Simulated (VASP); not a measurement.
# Band gap of AlP: mesh and cell

Aim: test what besides the functional moves the gap of AlP. The starting structure is a computed structure from the Materials Project. Cell and atoms stay as given unless a step says otherwise.

Calculated with VASP 6.6.1; Kohn-Sham DFT with plane waves and PAW; LDA.

## (1) The structure

It takes space group F-43m (No. 216, cubic). Conventional cell: a = 5.473 Å, b = 5.473 Å, c = 5.473 Å, α = 90.00°, β = 90.00°, γ = 90.00°. P has 4 Al at 2.37 Å nearest. Nearest to Al lie 4 P at 2.37 Å. Farther neighbours are not listed.

As a file:

```cif
data_structure
_symmetry_space_group_name_H-M 'F-43m'
_symmetry_Int_Tables_number 216
_cell_length_a 5.4730
_cell_length_b 5.4730
_cell_length_c 5.4730
_cell_angle_alpha 90.000
_cell_angle_beta 90.000
_cell_angle_gamma 90.000
_cell_volume 163.93
loop_
_atom_site_label
_atom_site_type_symbol
_atom_site_symmetry_multiplicity
_atom_site_Wyckoff_symbol
_atom_site_fract_x
_atom_site_fract_y
_atom_site_fract_z
_atom_site_occupancy
P1 P 4 d 0.25000 0.25000 0.75000 1
Al1 Al 4 a 0.00000 0.00000 0.00000 1
```

## (2) Reference bands

Input file INCAR:

```
SYSTEM = AlP
PREC = Accurate
ENCUT = 350
EDIFF = 1E-06
NELM = 100
ISMEAR = 0
SIGMA = 0.03
LREAL = .FALSE.
ALGO = Normal
GGA = CA
NBANDS = 16
LORBIT = 11
LWAVE = .FALSE.
LCHARG = .FALSE.
KPAR = 4
LASPH = .TRUE.
```

Input file POSCAR:

```
AlP
1.0
    0.0000000000      2.7364837130      2.7364837130
    2.7364837130      0.0000000000      2.7364837130
    2.7364837130      2.7364837130      0.0000000000
P Al
1 1
Direct
    0.2500000000      0.2500000000      0.2500000000
    0.0000000000      0.0000000000      0.0000000000
```

Input file KPOINTS:

```
Automatic mesh
0
Gamma
8 8 8
0 0 0
```

Input file KPOINTS_OPT:

```
Line mode
10
Line-mode
Reciprocal
  0.00000000   0.00000000   0.00000000 GAMMA
  0.50000000   0.00000000   0.50000000 X

  0.50000000   0.00000000   0.50000000 X
  0.50000000   0.25000000   0.75000000 W

  0.50000000   0.25000000   0.75000000 W
  0.37500000   0.37500000   0.75000000 K

  0.37500000   0.37500000   0.75000000 K
  0.00000000   0.00000000   0.00000000 GAMMA

  0.00000000   0.00000000   0.00000000 GAMMA
  0.50000000   0.50000000   0.50000000 L

  0.50000000   0.50000000   0.50000000 L
  0.62500000   0.25000000   0.62500000 U

  0.62500000   0.25000000   0.62500000 U
  0.50000000   0.25000000   0.75000000 W

  0.50000000   0.25000000   0.75000000 W
  0.50000000   0.50000000   0.50000000 L

  0.50000000   0.50000000   0.50000000 L
  0.37500000   0.37500000   0.75000000 K

  0.62500000   0.25000000   0.62500000 U
  0.50000000   0.00000000   0.50000000 X
```

PAW data sets: P and Al (LDA family, release 64).

The run is started by

```sh
$ mpirun -np 4 vasp_std
```

The program printed:

```text
[banner, memory and clock lines left out]
running    4 mpi-ranks, on    1 nodes
 distrk:  each k-point on    1 cores,    4 groups
 distr:  one band on    1 cores,    1 groups

 POSCAR found type information on POSCAR P Al
 POSCAR found :  2 types and       2 ions
 LDA part: xc-table for (Slater(with rela. corr.)+CA(PZ))
 , standard interpolation
 POSCAR, INCAR and KPOINTS ok, starting setup
 FFT: planning ... GRIDC
 FFT: planning ... GRID_SOFT
 FFT: planning ... GRID
 WAVECAR not read
 entering main loop
       N       E                     dE             d eps       ncg     rms          rms(c)
DAV:   1     0.599899502329E+01    0.59990E+01   -0.23016E+03   944   0.265E+02
DAV:   2    -0.112642723263E+02   -0.17263E+02   -0.16495E+02  1240   0.646E+01
DAV:   3    -0.118297575260E+02   -0.56549E+00   -0.56501E+00  1184   0.105E+01
DAV:   4    -0.118336278755E+02   -0.38703E-02   -0.38702E-02  1248   0.105E+00
DAV:   5    -0.118336773688E+02   -0.49493E-04   -0.49493E-04  1208   0.112E-01    0.461E+00
DAV:   6    -0.114739153471E+02    0.35976E+00   -0.55215E-01  1208   0.209E+00    0.288E+00
DAV:   7    -0.114112417947E+02    0.62674E-01   -0.18536E-01  1272   0.130E+00    0.139E+00
DAV:   8    -0.114061325953E+02    0.51092E-02   -0.13840E-02  1080   0.419E-01    0.128E-01
DAV:   9    -0.114060264030E+02    0.10619E-03   -0.95540E-04  1240   0.119E-01    0.681E-02
DAV:  10    -0.114060343012E+02   -0.78982E-05   -0.39379E-05  1184   0.234E-02    0.375E-02
DAV:  11    -0.114060387634E+02   -0.44622E-05   -0.13456E-05  1176   0.141E-02    0.197E-02
DAV:  12    -0.114060384286E+02    0.33479E-06   -0.40223E-07   872   0.274E-03
   1 F= -.11406038E+02 E0= -.11406038E+02  d E =-.105122E-27
 Start KPOINTS_OPT (optional k-point list driver)
k-point batch [1-29\100]
       N       E                     dE             ncg
DAV:   1     0.447410487330E+03   -0.56680E+04      976
DAV:   2    -0.228097550473E+02   -0.47022E+03     1240
DAV:   3    -0.371388005284E+02   -0.14329E+02     1216
DAV:   4    -0.372366164043E+02   -0.97816E-01     1248
DAV:   5    -0.372378637065E+02   -0.12473E-02     1176
DAV:   6    -0.372378860610E+02   -0.22355E-04     1224
DAV:   7    -0.372378864682E+02   -0.40716E-06      992
[...]
k-point batch [88-100\100]
       N       E                     dE             ncg
DAV:   1     0.383053102785E+04   -0.29680E+04      424
DAV:   2     0.361234088739E+04   -0.21819E+03      576
DAV:   3     0.360574311619E+04   -0.65978E+01      512
DAV:   4     0.360569563075E+04   -0.47485E-01      552
DAV:   5     0.360569497320E+04   -0.65755E-03      512
DAV:   6     0.360569496051E+04   -0.12684E-04      552
DAV:   7     0.360569496026E+04   -0.25780E-06      456
```

It took 3.2 s on 4 MPI ranks of Intel Xeon 6975P-C (Granite Rapids), shared host; peak memory 0.49 GiB.

The logs omit lines about the potential files and the build; timing stands in the text.

From OUTCAR (step 2):

```text
ion  position               nearest neighbor table
   1  0.250  0.250  0.250-   2 2.37   2 2.37   2 2.37   2 2.37
   2  0.000  0.000  0.000-   1 2.37   1 2.37   1 2.37   1 2.37

  LATTYP: Found a face centered cubic cell.
 ALAT       =     5.4729674260

 Subroutine GETGRP returns: Found 24 space group operations
 (whereof 24 operations were pure point group operations)

The static configuration has the point symmetry T_d .

 Found     29 irreducible k-points:

   k-points           NKPTS =     29   k-points in BZ     NKDIM =     29   number of bands    NBANDS=     16

   dimension x,y,z NGX =    24 NGY =   24 NGZ =   24
   dimension x,y,z NGXF=    48 NGYF=   48 NGZF=   48

   ENCUT  =  350.0 eV  25.72 Ry    5.07 a.u.   5.90  5.90  5.90*2*pi/ulx,y,z

   NELECT =       8.0000    total number of electrons

 k-points in reciprocal lattice and weights: Automatic mesh
   0.00000000  0.00000000  0.00000000       0.002
   0.12500000  0.00000000  0.00000000       0.016
   0.25000000  0.00000000  0.00000000       0.016
   0.37500000  0.00000000  0.00000000       0.016
   0.50000000  0.00000000  0.00000000       0.008
   0.12500000  0.12500000  0.00000000       0.012
   0.25000000  0.12500000  0.00000000       0.047
   0.37500000  0.12500000  0.00000000       0.047
   0.50000000  0.12500000  0.00000000       0.047
[...]
-0.37500000  0.50000000  0.12500000       0.023
  -0.25000000  0.50000000  0.25000000       0.012

 average (electrostatic) potential at core
       1 -83.8347       2 -73.3620

 E-fermi :   4.6084

 k-point     1 :       0.0000    0.0000    0.0000
  band No.  band energies     occupation
      1      -7.0797      2.00000
      2       4.3855      2.00000
      3       4.3855      2.00000
      4       4.3855      2.00000
      5       7.4432      0.00000
      6       8.8488      0.00000
      7       8.8488      0.00000
      8       8.8488      0.00000
      9      13.1919      0.00000
    ...

 k-point     2 :       0.1250    0.0000    0.0000
  band No.  band energies     occupation
      1      -6.9077      2.00000
      2       3.1400      2.00000
      3       4.2364      2.00000
      4       4.2364      2.00000
      5       7.9039      0.00000
      6       9.1312      0.00000
      7       9.1312      0.00000
      8       9.3297      0.00000
      9      12.6831      0.00000
    ...

 k-point     3 :       0.2500    0.0000    0.0000
  band No.  band energies     occupation
      1      -6.4233      2.00000
      2       1.1874      2.00000
      3       3.9415      2.00000
      4       3.9415      2.00000
      5       7.5397      0.00000
      6       9.4389      0.00000
      7       9.4389      0.00000
      8      11.1204      0.00000
      9      12.6432      0.00000
    ...

  Total       -0.4646405     -0.4646405     -0.4646405      0.0000000     -0.0000000      0.0000000
  in kB      -18.1643178    -18.1643178    -18.1643178      0.0000000     -0.0000000      0.0000000
  external PRESSURE =     -18.1643178 kB  Pullay stress =       0.0000000 kB

  energy-cutoff  :      350.00
  volume of cell :       40.98
      direct lattice vectors                 reciprocal lattice vectors
     0.000000000  2.736483713  2.736483713    -0.182716235  0.182716235  0.182716235
     2.736483713  0.000000000  2.736483713     0.182716235 -0.182716235  0.182716235
     2.736483713  2.736483713  0.000000000     0.182716235  0.182716235 -0.182716235

 POSITION                                       TOTAL-FORCE (eV/Angst)
 -----------------------------------------------------------------------------------
      1.36824      1.36824      1.36824         0.000000     -0.000000     -0.000000
      0.00000      0.00000      0.00000        -0.000000      0.000000      0.000000
 -----------------------------------------------------------------------------------
    total drift:                                0.000000      0.000000     -0.000000

  FREE ENERGIE OF THE ION-ELECTRON SYSTEM (eV)
  ---------------------------------------------------
  free  energy   TOTEN  =       -11.4060384286 eV

  energy  without entropy=      -11.4060384286  energy(sigma->0) =      -11.40603843

 total charge
# of ion       s       p       d       tot
------------------------------------------
    1        1.015   1.589   0.000   2.604
    2        0.403   0.391   0.000   0.795
--------------------------------------------------
tot          1.418   1.980   0.000   3.398

[... 3 further parts left out ...]
```

The reference gap is 1.455 eV.

## (3) Bands with cell and atoms relaxed by LDA

Against step 2 the input has another starting structure. The cell comes from a relaxation at this level, not shown (40.14 Å³).

INCAR is that of step 2.

Input file POSCAR:

```
AlP
1.0
    0.0000000000      2.7175219574      2.7175219574
    2.7175219574      0.0000000000      2.7175219574
    2.7175219574      2.7175219574      0.0000000000
P Al
1 1
Direct
    0.2500000000      0.2500000000      0.2500000000
    0.0000000000      0.0000000000      0.0000000000
```

KPOINTS is that of step 2.

KPOINTS_OPT is that of step 2.

The run is started by

```sh
$ mpirun -np 4 vasp_std
```

The program printed:

```text
[... set-up lines as in an earlier step ...]
 entering main loop
       N       E                     dE             d eps       ncg     rms          rms(c)
DAV:   1     0.626623140677E+01    0.62662E+01   -0.22175E+03   960   0.269E+02
DAV:   2    -0.112728572103E+02   -0.17539E+02   -0.16852E+02  1272   0.664E+01
DAV:   3    -0.118443519734E+02   -0.57149E+00   -0.57106E+00  1104   0.105E+01
DAV:   4    -0.118479530488E+02   -0.36011E-02   -0.36010E-02  1312   0.102E+00
[...]
DAV:  10    -0.114107236432E+02   -0.58907E-05   -0.39245E-05  1224   0.233E-02    0.393E-02
DAV:  11    -0.114107277887E+02   -0.41456E-05   -0.14335E-05  1112   0.145E-02    0.217E-02
DAV:  12    -0.114107274190E+02    0.36975E-06   -0.43566E-07   944   0.283E-03
   1 F= -.11410727E+02 E0= -.11410727E+02  d E =-.427747E-29
 Start KPOINTS_OPT (optional k-point list driver)
k-point batch [1-29\100]
       N       E                     dE             ncg
DAV:   1     0.477908519040E+03   -0.57698E+04      944
DAV:   2     0.949915765682E+01   -0.46841E+03     1224
DAV:   3    -0.446737949859E+01   -0.13967E+02     1224
DAV:   4    -0.455617998452E+01   -0.88800E-01     1168
DAV:   5    -0.455726633134E+01   -0.10863E-02     1264
DAV:   6    -0.455728460591E+01   -0.18275E-04     1192
DAV:   7    -0.455728492429E+01   -0.31838E-06     1064
[...]
k-point batch [88-100\100]
       N       E                     dE             ncg
DAV:   1     0.396847067495E+04   -0.31374E+04      416
DAV:   2     0.374459572020E+04   -0.22387E+03      568
DAV:   3     0.373865317806E+04   -0.59425E+01      536
DAV:   4     0.373861460056E+04   -0.38577E-01      504
DAV:   5     0.373861411722E+04   -0.48334E-03      544
DAV:   6     0.373861410882E+04   -0.83967E-05      544
DAV:   7     0.373861410867E+04   -0.15024E-06      440
```

Wall time 3 s (4 MPI ranks); peak memory 0.47 GiB.

OUTCAR, selected parts (step 3):

```text
  Total       -0.0035623     -0.0035623     -0.0035623      0.0000000      0.0000000      0.0000000
  in kB       -0.1421961     -0.1421961     -0.1421961      0.0000000      0.0000000      0.0000000
  external PRESSURE =      -0.1421961 kB  Pullay stress =       0.0000000 kB

 POSITION                                       TOTAL-FORCE (eV/Angst)
 -----------------------------------------------------------------------------------
      1.35876      1.35876      1.35876        -0.000000      0.000000      0.000000
      0.00000      0.00000      0.00000         0.000000     -0.000000     -0.000000
 -----------------------------------------------------------------------------------
    total drift:                               -0.000000     -0.000000     -0.000000

  FREE ENERGIE OF THE ION-ELECTRON SYSTEM (eV)
  ---------------------------------------------------
  free  energy   TOTEN  =       -11.4107274190 eV

  energy  without entropy=      -11.4107274190  energy(sigma->0) =      -11.41072742

[... 1 part as in an earlier step ...]

[... 2 further parts left out ...]
[key lines of the parts left out:]
E-fermi :   4.8071
```

With cell and atoms relaxed by LDA the gap is 1.416 eV, -0.039 eV from the reference.

## (4) Bands with a 10×10×10 mesh

Against step 2 the input has a 10×10×10 mesh.

INCAR is that of step 3.

Input file POSCAR:

```
AlP
1.0
    0.0000000000      2.7364837130      2.7364837130
    2.7364837130      0.0000000000      2.7364837130
    2.7364837130      2.7364837130      0.0000000000
P Al
1 1
Direct
    0.2500000000      0.2500000000      0.2500000000
    0.0000000000      0.0000000000      0.0000000000
```

Input file KPOINTS:

```
Automatic mesh
0
Gamma
10 10 10
0 0 0
```

KPOINTS_OPT is that of step 3.

The run is started by

```sh
$ mpirun -np 4 vasp_std
```

The program printed:

```text
[... set-up lines as in an earlier step ...]
 entering main loop
       N       E                     dE             d eps       ncg     rms          rms(c)
DAV:   1     0.604236961727E+01    0.60424E+01   -0.23557E+03  1552   0.273E+02
DAV:   2    -0.112818868674E+02   -0.17324E+02   -0.16606E+02  2032   0.644E+01
DAV:   3    -0.118304720403E+02   -0.54859E+00   -0.54806E+00  1856   0.102E+01
DAV:   4    -0.118340413822E+02   -0.35693E-02   -0.35691E-02  2048   0.101E+00
[...]
DAV:  10    -0.114069740214E+02   -0.79894E-05   -0.39601E-05  1960   0.235E-02    0.383E-02
DAV:  11    -0.114069785457E+02   -0.45242E-05   -0.14078E-05  1880   0.144E-02    0.202E-02
DAV:  12    -0.114069782031E+02    0.34252E-06   -0.41138E-07  1368   0.277E-03
   1 F= -.11406978E+02 E0= -.11406978E+02  d E =-.246661E-26
 Start KPOINTS_OPT (optional k-point list driver)
k-point batch [1-47\100]
       N       E                     dE             ncg
DAV:   1     0.885110779375E+03   -0.71162E+04     1520
DAV:   2     0.755123745143E+02   -0.80960E+03     2024
DAV:   3     0.475070842935E+02   -0.28005E+02     1912
DAV:   4     0.473380987268E+02   -0.16899E+00     1984
DAV:   5     0.473360918558E+02   -0.20069E-02     1952
DAV:   6     0.473360585462E+02   -0.33310E-04     1984
DAV:   7     0.473360579718E+02   -0.57445E-06     1688
[...]
k-point batch [95-100\100]
       N       E                     dE             ncg
DAV:   1     0.100036786199E+05   -0.14561E+04      200
DAV:   2     0.990701883629E+04   -0.96660E+02      288
DAV:   3     0.990468987728E+04   -0.23290E+01      248
DAV:   4     0.990467387250E+04   -0.16005E-01      256
DAV:   5     0.990467365800E+04   -0.21450E-03      240
DAV:   6     0.990467365415E+04   -0.38519E-05      256
DAV:   7     0.990467365407E+04   -0.72821E-07      200
```

Wall time 3.4 s (4 MPI ranks); peak memory 0.51 GiB.

Parts of OUTCAR (step 4):

```text
  Total       -0.4656929     -0.4656929     -0.4656929     -0.0000000      0.0000000      0.0000000
  in kB      -18.2054587    -18.2054587    -18.2054587     -0.0000000      0.0000000      0.0000000
  external PRESSURE =     -18.2054587 kB  Pullay stress =       0.0000000 kB

 POSITION                                       TOTAL-FORCE (eV/Angst)
 -----------------------------------------------------------------------------------
      1.36824      1.36824      1.36824         0.000000      0.000000      0.000000
      0.00000      0.00000      0.00000        -0.000000     -0.000000     -0.000000
 -----------------------------------------------------------------------------------
    total drift:                                0.000000      0.000000     -0.000000

  FREE ENERGIE OF THE ION-ELECTRON SYSTEM (eV)
  ---------------------------------------------------
  free  energy   TOTEN  =       -11.4069782031 eV

  energy  without entropy=      -11.4069782031  energy(sigma->0) =      -11.40697820

[... 1 part as in an earlier step ...]

[... 2 further parts left out ...]
[key lines of the parts left out:]
E-fermi :   4.5997
```

With a 10×10×10 mesh the gap is 1.456 eV, +0.001 eV from the reference.

## (5) All runs side by side

```
                          run  gap (eV)  change (eV)  core minutes
                    reference     1.455            -         0.213
cell and atoms relaxed by LDA     1.416       -0.039           0.2
              a 10×10×10 mesh     1.456        0.001         0.227
```

Core minutes are wall time times ranks of the run shown, on a shared host.

## (6) Results

```yaml
reference_gap: 1.455 eV
gap_with_cell_and_atoms_relaxed_by_lda: 1.416 eV
gap_with_a_10x10x10_mesh: 1.456 eV
```

**Reading.** Among the runs that read a gap along the path, the one with cell and atoms relaxed by LDA moves it most, by -0.039 eV. On finer settings it changes by +0.001 eV with a 10×10×10 mesh. The functional's own error isn't tested here. Further runs on this material are not shown.

[Lines on the potential files, build, host, timing and source positions are cut from VASP's logs without a mark.]

[Logs are printed without paths, hosts, clocks, repeated set-up lines and the standing remarks that a program may print on its own settings, such as how far it seeks lower states.]

[Hosts, paths, dates, database ids (printed as entryN), source tags and the programs' standing remarks are cut or masked in the printed files.]
